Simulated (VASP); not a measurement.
# MnPt3 (Pm-3m) in VASP: a series of runs, part 2 of 2

VASP 6.6.1.

## (3) Single point, PBEsol, collinear spin, ferromagnetic start

Input file INCAR:

```
SYSTEM = MnPt3
  ALGO = Normal
  EDIFF = 1E-6
  ENCUT = 520
  GGA = PS
  ISIF = 2
  ISMEAR = -1
  ISPIN = 2
  LASPH = .True.
  LCHARG = .False.
  LMAXMIX = 4
  LORBIT = 11
  LREAL = .False.
  LWAVE = .False.
  MAGMOM = 0.45 0 0 0
  NBANDS = 34
  NELM = 150
  PREC = Accurate
  SIGMA = 0.1
```

Input file KPOINTS:

```
k-points
0
Gamma
  8 8 8
  0 0 0
```

Input file POSCAR:

```
MnPt3
1.0
    3.8970000000      0.0000000000      0.0000000000
    0.0000000000      3.8970000000      0.0000000000
    0.0000000000      0.0000000000      3.8970000000
Mn Pt
1 3
Direct
    0.0000000000      0.0000000000      0.0000000000
    0.0000000000      0.5000000000      0.5000000000
    0.5000000000      0.0000000000      0.5000000000
    0.5000000000      0.5000000000      0.0000000000
```

Potentials or basis: VASP PAW PBE potentials, release 64 (Mn_pv, Pt).

Command:

```sh
cat potpaw_PBE.64/Mn_pv/POTCAR potpaw_PBE.64/Pt/POTCAR > POTCAR
mpirun -np 1 vasp_std > vasp.out
```

OUTCAR:

```text
SYSTEM = MnPt3
   EDIFF = 1E-6
   ENCUT = 520
   GGA = PS
   ISIF = 2
   ISMEAR = -1
   ISPIN = 2
   LASPH = .True.
   LORBIT = 11
   LREAL = .False.
   NELM = 150
   PREC = Accurate

 ion  position               nearest neighbor table
   1  0.000  0.000  0.000-   2 2.76   3 2.76   4 2.76   2 2.76   3 2.76   2 2.76   4 2.76   2 2.76
                             3 2.76   4 2.76   3 2.76   4 2.76
   2  0.000  0.500  0.500-   1 2.76   3 2.76   4 2.76   1 2.76   4 2.76   1 2.76   3 2.76   1 2.76
                             3 2.76   4 2.76   4 2.76   3 2.76
   3  0.500  0.000  0.500-   1 2.76   2 2.76   4 2.76   1 2.76   4 2.76   2 2.76   4 2.76   4 2.76
                             1 2.76   2 2.76   1 2.76   2 2.76
   4  0.500  0.500  0.000-   1 2.76   2 2.76   3 2.76   2 2.76   3 2.76   1 2.76   3 2.76   3 2.76
                             1 2.76   2 2.76   2 2.76   1 2.76

  LATTYP: Found a simple cubic cell.
 ALAT       =     3.8970000000

  Lattice vectors:

 A1 = (   3.8970000000,   0.0000000000,   0.0000000000)
 A2 = (   0.0000000000,   3.8970000000,   0.0000000000)
 A3 = (   0.0000000000,   0.0000000000,   3.8970000000)

Analysis of symmetry for initial positions (statically):
=====================================================================
 Subroutine PRICEL returns:
 Original cell was already a primitive cell.

 Routine SETGRP: Setting up the symmetry group for a
 simple cubic supercell.

 Subroutine GETGRP returns: Found 48 space group operations
 (whereof 48 operations were pure point group operations)
 out of a pool of 48 trial point group operations.

The static configuration has the point symmetry O_h .

Analysis of symmetry for dynamics (positions and initial velocities):
=====================================================================
 Subroutine PRICEL returns:
 Original cell was already a primitive cell.

 Routine SETGRP: Setting up the symmetry group for a
 simple cubic supercell.

 Subroutine GETGRP returns: Found 48 space group operations
 (whereof 48 operations were pure point group operations)
 out of a pool of 48 trial point group operations.

The dynamic configuration has the point symmetry O_h .
[... 169 lines left out ...]
 fundamental gap:      0.0351315522
 Fermi energy:        10.2820205325

 spin component 1

 k-point     1 :       0.0000    0.0000    0.0000
  band No.  band energies     occupation
      1     -39.3330      1.00000
      2     -39.3330      1.00000
      3     -39.3330      1.00000
      4       0.4561      1.00000
      5       3.2909      1.00000
      6       3.8969      1.00000
[... 853 lines left out ...]
     32      22.7559      0.00000
     33      23.3636      0.00000

 [... further k-points ...]

 spin component 2

 k-point     1 :       0.0000    0.0000    0.0000
  band No.  band energies     occupation
      1     -35.3962      1.00000
      2     -35.3962      1.00000
      3     -35.3962      1.00000
      4       0.5918      1.00000
      5       3.4260      1.00000
      6       4.2722      1.00000
[... 853 lines left out ...]
     32      23.4145      0.00000
     33      23.6356      0.00000

 [... further k-points ...]

 [bands above 33 left out]

------------------------ aborting loop because EDIFF is reached ----------------------------------------

  FORCE on cell =-STRESS in cart. coord.  units (eV):
  Direction    XX          YY          ZZ          XY          YZ          ZX
  --------------------------------------------------------------------------------------
  -------------------------------------------------------------------------------------
  Total       -1.7312971     -1.7312971     -1.7312971      0.0000000     -0.0000000      0.0000000
  in kB      -46.8695696    -46.8695696    -46.8695696      0.0000000     -0.0000000      0.0000000
  external PRESSURE =     -46.8695696 kB  Pullay stress =       0.0000000 kB

 VOLUME and BASIS-vectors are now :
 -----------------------------------------------------------------------------
  energy-cutoff  :      520.00
  volume of cell :       59.18
      direct lattice vectors                 reciprocal lattice vectors
     3.897000000  0.000000000  0.000000000     0.256607647  0.000000000  0.000000000
     0.000000000  3.897000000  0.000000000     0.000000000  0.256607647  0.000000000
     0.000000000  0.000000000  3.897000000     0.000000000  0.000000000  0.256607647

 POSITION                                       TOTAL-FORCE (eV/Angst)
 -----------------------------------------------------------------------------------
      0.00000      0.00000      0.00000         0.000000      0.000000      0.000000
      0.00000      1.94850      1.94850         0.000000      0.000000      0.000000
      1.94850      0.00000      1.94850         0.000000      0.000000      0.000000
      1.94850      1.94850      0.00000         0.000000      0.000000      0.000000
 -----------------------------------------------------------------------------------
    total drift:                                0.000000      0.000000     -0.000000

  FREE ENERGIE OF THE ION-ELECTRON SYSTEM (eV)
  ---------------------------------------------------
  free  energy   TOTEN  =       -31.8960688669 eV

  energy  without entropy=      -31.7966882164  energy(sigma->0) =      -31.84637854

 total charge

# of ion       s       p       d       tot
------------------------------------------
    1        0.294   6.251   4.951  11.496
    2        0.669   0.631   8.034   9.334
    3        0.669   0.631   8.034   9.334
    4        0.669   0.631   8.034   9.334
--------------------------------------------------
tot          2.301   8.144  29.054  39.499

 magnetization (x)

# of ion       s       p       d       tot
------------------------------------------
    1        0.016   0.031   3.658   3.704
    2       -0.018  -0.031   0.163   0.113
    3       -0.018  -0.031   0.163   0.113
    4       -0.018  -0.031   0.163   0.113
--------------------------------------------------
tot         -0.040  -0.062   4.146   4.043
```

Run time: 1.8 min. Hardware: 1 thread of Intel Xeon Platinum 8488C (Sapphire Rapids), shared host; peak memory 0.25 GiB.

Results:

* Free energy: -31.8961 eV
* Pressure: -4.7 GPa
* Net moment: 4.18 μB per cell
* Site moments: Mn +3.70; Pt +0.11 μB
* Valence electrons inside the program's atomic spheres: Mn 11.50; Pt 9.33

Caveat: the cell stands under tension; the PAW data sets were made with another functional, which shifts forces and pressure a little; spin-orbit coupling is left out, which moves the levels of the heavy elements.
